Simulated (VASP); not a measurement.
# ZrTi6O16 (a cell with a defect) in VASP: a series of runs, part 2 of 3

VASP 6.6.1. Earlier steps stand in the parts before.

### Step 3. Single point, PBE

INCAR

```
PREC = Accurate
ENCUT = 520
EDIFF = 1E-6
ISMEAR = -1
SIGMA = 0.01
LREAL = False
LASPH = True
NELM = 120
ALGO = Normal
ISIF = 2
LWAVE = False
LCHARG = True
GGA = PE
LELF = True
LVHAR = True
NELECT = 184.0
NBANDS = 107
GGA_COMPAT = False
```

KPOINTS

```
Automatic mesh
0
Gamma
  1 1 1
  0.25 0.25 0.25
```

POSCAR

```
ZrTi6O16
1.0
    4.6435389800      4.6435389800      0.0000000000
   -4.6435389800      4.6435389800      0.0000000000
    0.0000000000      0.0000000000      5.9273749100
Ti O Zr
6 16 1
Direct
    0.0141506554      0.5021784264     -0.0179795270
    0.5115956251     -0.0001751503      0.0034072572
    0.0083499097      0.0015007401      0.2550537092
   -0.0293225822      0.5029388298      0.5115793617
    0.5052559151     -0.0009716822      0.5089753689
    0.0089060786      0.0018227480      0.7541845281
    0.1758505048      0.5005499775      0.2502681437
    0.7046388265     -0.0000277327      0.2389848491
    0.0007215210      0.1935322248     -0.0054922103
    0.4779501772      0.7228404277      0.0009619002
   -0.0010663370      0.8050692507     -0.0060739437
    0.4743514480      0.2770382420      0.0018972134
    0.2863580006     -0.0004914245      0.2500463618
    0.8072914024      0.4971415477      0.2397299253
    0.1780731958      0.5005951578      0.7362902477
    0.7008533130      0.0010793205      0.7504765362
   -0.0096309855      0.1938699728      0.4988999162
    0.5023440702      0.7213860133      0.4773872188
   -0.0117953299      0.8052567826      0.4968595684
    0.4989066661      0.2762375009      0.4787594223
    0.2903929099     -0.0019913640      0.7379422607
    0.8050692294      0.4984485254      0.7543955122
    0.4919261313      0.4990354644      0.2381948865
```

Potentials or basis: VASP PAW PBE potentials, release 64 (Ti_sv, O, Zr_sv).

Command:

```
cat potpaw_PBE.64/Ti_sv/POTCAR potpaw_PBE.64/O/POTCAR potpaw_PBE.64/Zr_sv/POTCAR > POTCAR
mpirun -np 1 vasp_std > vasp.out
```

OUTCAR:

```text
PREC = Accurate
   ENCUT = 520
   EDIFF = 1E-6
   ISMEAR = -1
   LREAL = False
   LASPH = True
   NELM = 120
   ISIF = 2
   GGA = PE
   NELECT = 184.0

 ion  position               nearest neighbor table
   1  0.014  0.502  0.982-  15 1.81   7 1.91  22 1.93  11 1.99   9 2.03  14 2.04   4 2.80
   2  0.512  1.000  0.003-  10 1.83  12 1.84   8 1.89  16 1.95  13 2.08  21 2.14
   3  0.008  0.002  0.255-  13 1.83  17 1.92  19 1.93   9 1.99   8 2.00  11 2.02
   4  0.971  0.503  0.512-  22 1.80  15 1.91  14 1.94  19 1.99  17 2.04   7 2.05   1 2.80
   5  0.505  0.999  0.509-  20 1.83  18 1.83  16 1.92  21 1.96   8 2.07  13 2.10
   6  0.009  0.002  0.754-  21 1.85   9 1.90  11 1.92  17 1.97  19 2.00  16 2.02
   7  0.176  0.501  0.250-   1 1.91   4 2.05  23 2.08
   8  0.705  1.000  0.239-   2 1.89   3 2.00   5 2.07
   9  0.001  0.194  0.995-   6 1.90   3 1.99   1 2.03
  10  0.478  0.723  0.001-   2 1.83  23 2.04
  11  0.999  0.805  0.994-   6 1.92   1 1.99   3 2.02
  12  0.474  0.277  0.002-   2 1.84  23 2.02
  13  0.286  1.000  0.250-   3 1.83   2 2.08   5 2.10
  14  0.807  0.497  0.240-   4 1.94   1 2.04  23 2.07
  15  0.178  0.501  0.736-   1 1.81   4 1.91
  16  0.701  0.001  0.750-   5 1.92   2 1.95   6 2.02
  17  0.990  0.194  0.499-   3 1.92   6 1.97   4 2.04
[... 223 lines left out ...]
      3     -52.6751      2.00000
      4     -52.6318      2.00000
      5     -52.1892      2.00000
      6     -52.1564      2.00000
[... 417 lines left out ...]
    103       7.4229      0.00000
    104       7.5947      0.00000
 [bands above 104 left out]

------------------------ aborting loop because EDIFF is reached ----------------------------------------

  FORCE on cell =-STRESS in cart. coord.  units (eV):
  Direction    XX          YY          ZZ          XY          YZ          ZX
  --------------------------------------------------------------------------------------
  -------------------------------------------------------------------------------------
  Total       55.4918234     55.3104129     52.9727510      1.9200155      0.4454749      0.2123785
  in kB      347.8155495    346.6784922    332.0263306     12.0344078      2.7921788      1.3311611
  external PRESSURE =     342.1734574 kB  Pullay stress =       0.0000000 kB

 VOLUME and BASIS-vectors are now :
 -----------------------------------------------------------------------------
  energy-cutoff  :      520.00
  volume of cell :      255.62
      direct lattice vectors                 reciprocal lattice vectors
     4.643538980  4.643538980  0.000000000     0.107676495  0.107676495  0.000000000
    -4.643538980  4.643538980  0.000000000    -0.107676495  0.107676495  0.000000000
     0.000000000  0.000000000  5.927374910     0.000000000  0.000000000  0.168708748

 POSITION                                       TOTAL-FORCE (eV/Angst)
 -----------------------------------------------------------------------------------
     -2.26618      2.39759      5.82080         0.058802      0.020518      0.059571
     -2.26711      7.01834      0.02020        -0.034049     -0.048351     -0.095797
      0.03180      0.04574      1.51180        -0.067037     -0.119687     -0.146270
      2.17196      6.84279      3.03232         0.026751     -0.084669     -0.117055
     -2.29285      6.98520      3.01689        -0.070438     -0.039506     -0.168243
      0.03289      0.04982      4.47033        -0.042828     -0.116197     -0.135217
[... 15 lines left out ...]
      1.42381      6.05294      4.47159        -0.069946     -0.038069      0.025703
     -0.03301      4.60157      1.41187        -0.014125     -0.000049     -0.004097
 -----------------------------------------------------------------------------------
    total drift:                               -0.001588      0.000303      0.000096

  FREE ENERGIE OF THE ION-ELECTRON SYSTEM (eV)
  ---------------------------------------------------
  free  energy   TOTEN  =      -178.1531341139 eV

  energy  without entropy=     -178.1531341139  energy(sigma->0) =     -178.15313411
```

stdout:

```text
POSCAR found type information on POSCAR TiO Zr
 POSCAR found :  3 types and      23 ions
 scaLAPACK will be used
 -----------------------------------------------------------------------------
|                                                                             |
|                                                                             |
|     You have a (more or less) 'large supercell' and for larger cells it     |
|     might be more efficient to use real-space projection operators.         |
|     Therefore, try LREAL= Auto in the INCAR file.                           |
|     Mind: For very accurate calculation, you might also keep the            |
|     reciprocal projection scheme (i.e. LREAL=.FALSE.).                      |
|                                                                             |
 -----------------------------------------------------------------------------

 LDA part: xc-table for (Slater+PW92), standard interpolation
 POSCAR, INCAR and KPOINTS ok, starting setup
 FFT: planning ... GRIDC
 FFT: planning ... GRID_SOFT
 FFT: planning ... GRID
 WAVECAR not read
 entering main loop
 the old and the new charge density differ
 old charge density:   180.00000 new  184.00000
    0.670E+01
```

Run time: 2.4 min. Hardware: 1 thread of Intel Xeon 6975P-C (Granite Rapids), shared host; peak memory 0.37 GiB.

Results:

- Free energy: -178.1531 eV
- Largest force: 0.201 eV/Å

Forces in eV/Å, atoms in the order of the input:
```
Ti   0.059  0.021  0.060
Ti  -0.034 -0.048 -0.096
Ti  -0.067 -0.120 -0.146
Ti   0.027 -0.085 -0.117
Ti  -0.070 -0.040 -0.168
Ti  -0.043 -0.116 -0.135
O    0.013  0.009 -0.035
O    0.025  0.090  0.147
O   -0.064  0.081  0.038
O    0.035 -0.062  0.050
O    0.013  0.013  0.060
O    0.044 -0.022 -0.056
O    0.119  0.057  0.083
O   -0.018  0.001  0.041
O    0.025  0.033 -0.024
O    0.033  0.008  0.123
O   -0.047  0.060 -0.018
O   -0.048  0.020  0.046
O    0.029  0.006  0.078
O   -0.031  0.035 -0.045
O    0.083  0.098  0.093
O   -0.070 -0.038  0.026
Zr  -0.014  0.000 -0.004
```

Levels at points of the mesh, in eV from the Fermi level:
| k point | band 89 | band 90 | band 91 | band 92 | band 93 | band 94 | band 95 | band 96 |
| --- | --- | --- | --- | --- | --- | --- | --- | --- |
| (0.25, 0.25, 0.25) | -0.78 | -0.71 | -0.51 | -0.35 | 1.65 | 1.81 | 2.05 | 2.22 |

Caveat: the k points lie up to 1.06 Å⁻¹ apart; the cell carries a net charge on a neutralising background, which shifts energy and pressure; the cell is charged against a uniform background, so pressure and absolute levels hang on convention.

### Step 4. Single point, PBE

INCAR

```
PREC = Accurate
ENCUT = 520
EDIFF = 1E-6
ISMEAR = -1
SIGMA = 0.01
LREAL = F
LASPH = T
NELM = 120
ALGO = Normal
ISIF = 2
LWAVE = F
LCHARG = F
GGA = PE
NBANDS = 107
NELECT = 184.0
GGA_COMPAT = F
```

KPOINTS is that of step 3.

POSCAR

```
ZrTi6O16
1.0
    4.6435389800      4.6435389800      0.0000000000
   -4.6435389800      4.6435389800      0.0000000000
    0.0000000000      0.0000000000      5.9273749100
Ti O Zr
6 16 1
Direct
    0.0213733535      0.5028074514      0.0163149795
    0.5148503136      0.0001011082      0.0064586770
    0.0157456415      0.0008557051      0.2584688877
   -0.0286052299      0.5026501360      0.4867078671
    0.5126706183      0.0007444753      0.5020107628
    0.0119417540      0.0028874529      0.7583601625
    0.1829755287      0.4984465534      0.2577846050
    0.7055218044      0.0006973130      0.2454756148
    0.0035610770      0.1939010319      0.0020744428
    0.4856862427      0.7223970800     -0.0151790635
    0.0034433866      0.8055936466      0.0007841583
    0.4841992303      0.2753464557     -0.0160296930
    0.2966870755     -0.0004782990      0.2510468838
    0.8103428261      0.5003811769      0.2408022137
    0.1788213696      0.5001635627      0.7460567396
    0.7084643877     -0.0008835933      0.7509040794
   -0.0045093839      0.1938078918      0.4983796444
    0.5015358997      0.7215814305      0.5065110687
   -0.0052564434      0.8046432939      0.4967139830
    0.4987933794      0.2788925657      0.5084699459
    0.2902613730     -0.0001869264      0.7404885074
    0.8097498516      0.4977783130      0.7508615648
    0.4940496914      0.5013964586      0.7471688677
```

Command:

```
cat potpaw_PBE.64/Ti_sv/POTCAR potpaw_PBE.64/O/POTCAR potpaw_PBE.64/Zr_sv/POTCAR > POTCAR
mpirun -np 1 vasp_std > vasp.out
```

Run time: 2.7 min. Hardware: 1 thread of Intel Xeon 6975P-C (Granite Rapids), shared host; peak memory 0.36 GiB.

The run converged. Its results:

* Free energy: -178.1457 eV
* Largest force: 0.196 eV/Å

Forces on the atoms (eV/Å):
```
Ti  -0.025 -0.121 -0.110
Ti  -0.049 -0.065 -0.105
Ti  -0.060 -0.086 -0.165
Ti   0.113  0.034  0.031
Ti  -0.020 -0.032 -0.169
Ti  -0.016 -0.112 -0.139
O    0.071  0.120  0.050
O    0.051  0.058  0.147
O   -0.040  0.060  0.013
O   -0.059  0.005  0.051
O    0.015  0.007  0.070
O   -0.067  0.069 -0.013
O    0.073  0.070  0.099
O   -0.087 -0.112 -0.038
O    0.008  0.005 -0.053
O   -0.006  0.058  0.128
O   -0.071  0.059 -0.001
O    0.047 -0.086  0.042
O    0.000  0.023  0.083
O    0.025  0.014 -0.063
O    0.098  0.052  0.092
O   -0.020  0.005  0.069
Zr   0.021 -0.024 -0.017
```

Levels at points of the mesh, in eV from the Fermi level:
```csv
k point,band 90,band 91,band 92,band 93,band 94,band 95
"(0.25, 0.25, 0.25)",-0.73,-0.54,-0.37,1.63,1.85,2.01
```

Caveat: the k points lie up to 1.06 Å⁻¹ apart; the cell carries a net charge on a neutralising background, which shifts energy and pressure; the cell is charged against a uniform background, so pressure and absolute levels hang on convention.

### Step 5. Single point, PBE

INCAR

```
SYSTEM = ZrTi6O16
PREC = Accurate
ENCUT = 520
EDIFF = 1E-6
ISMEAR = -1
SIGMA = 0.01
LREAL = .False.
LASPH = .True.
NELM = 120
ALGO = Normal
ISIF = 2
LWAVE = .False.
LCHARG = .False.
GGA = PE
NELECT = 184.0
NBANDS = 107
GGA_COMPAT = .False.
```

KPOINTS is that of step 4.

POSCAR

```
ZrTi6O16
1.0
    4.6435389800      4.6435389800      0.0000000000
   -4.6435389800      4.6435389800      0.0000000000
    0.0000000000      0.0000000000      5.9273749100
Ti O Zr
6 16 1
Direct
    0.0613176720      0.5035265150     -0.0017174551
    0.4945989492      0.0000474853      0.0012961893
   -0.0023843883      0.0021235958      0.2505583032
   -0.0265429020      0.5016055664      0.4731015066
    0.4947691857     -0.0015268527      0.5003776621
   -0.0025986645      0.0011706588      0.7512423404
    0.1885364813      0.4955051546      0.2731003226
    0.6949559407     -0.0010425238      0.2246365415
    0.0055642905      0.1956540053     -0.0030834898
    0.4294470249      0.7257275140      0.0093147474
    0.0067257969      0.8058654221     -0.0018414560
    0.4399350385      0.2751833258      0.0077287165
    0.2834451279      0.0033475545      0.2653392141
    0.8182252839      0.5025326610      0.2191226335
    0.2029971115      0.5005195412      0.7308967403
    0.6981123695     -0.0057794282      0.7804616833
   -0.0227603344      0.1940447800      0.4980160771
    0.5428115304      0.7240935232      0.5289675527
   -0.0187037301      0.8066025753      0.4948900727
    0.5429038091      0.2705772484      0.5342709122
    0.2809826741     -0.0001203823      0.7338202942
    0.8366806043      0.5003651331      0.7684283632
    0.5452202535      0.5032666916      0.8414642360
```

Command:

```
cat potpaw_PBE.64/Ti_sv/POTCAR potpaw_PBE.64/O/POTCAR potpaw_PBE.64/Zr_sv/POTCAR > POTCAR
mpirun -np 1 vasp_std > vasp.out
```

Run time: 2.6 min. Hardware: 1 thread of Intel Xeon 6975P-C (Granite Rapids), shared host; peak memory 0.37 GiB.

Results (log left out):

* Free energy: -176.7536 eV
* Largest force: 3.879 eV/Å

Forces in eV/Å, atoms in the order of the input:
```
Ti  -0.091 -0.118 -0.059
Ti   0.013 -0.005  0.014
Ti   0.005  0.028 -0.066
Ti  -0.232 -0.249 -0.516
Ti   0.145  0.216 -0.210
Ti   0.053  0.054 -0.065
O    0.090  0.135  0.123
O   -0.026 -0.033  0.469
O    0.077  0.025  0.104
O    0.247  0.248  0.397
O    0.045  0.084  0.145
O    0.174  0.191  0.352
O    0.106  0.060  0.239
O   -0.062 -0.095  0.007
O    0.289  0.241  0.338
O    0.060  0.093  0.126
O    0.034  0.004  0.006
O    0.021 -0.456  1.075
O   -0.009  0.008  0.087
O   -0.413  0.107  0.943
O    0.136  0.148  0.060
O    0.251  0.293  0.074
Zr  -0.911 -0.980 -3.641
```

Levels at points of the mesh, in eV from the Fermi level:
```csv
k point,band 90,band 91,band 92,band 93,band 94,band 95
"(0.25, 0.25, 0.25)",-0.57,-0.46,-0.33,1.39,1.57,1.82
```

Caveat: the k points lie up to 1.06 Å⁻¹ apart; the cell carries a net charge on a neutralising background, which shifts energy and pressure; the cell is charged against a uniform background, so pressure and absolute levels hang on convention.

[end of part 2 of 3]
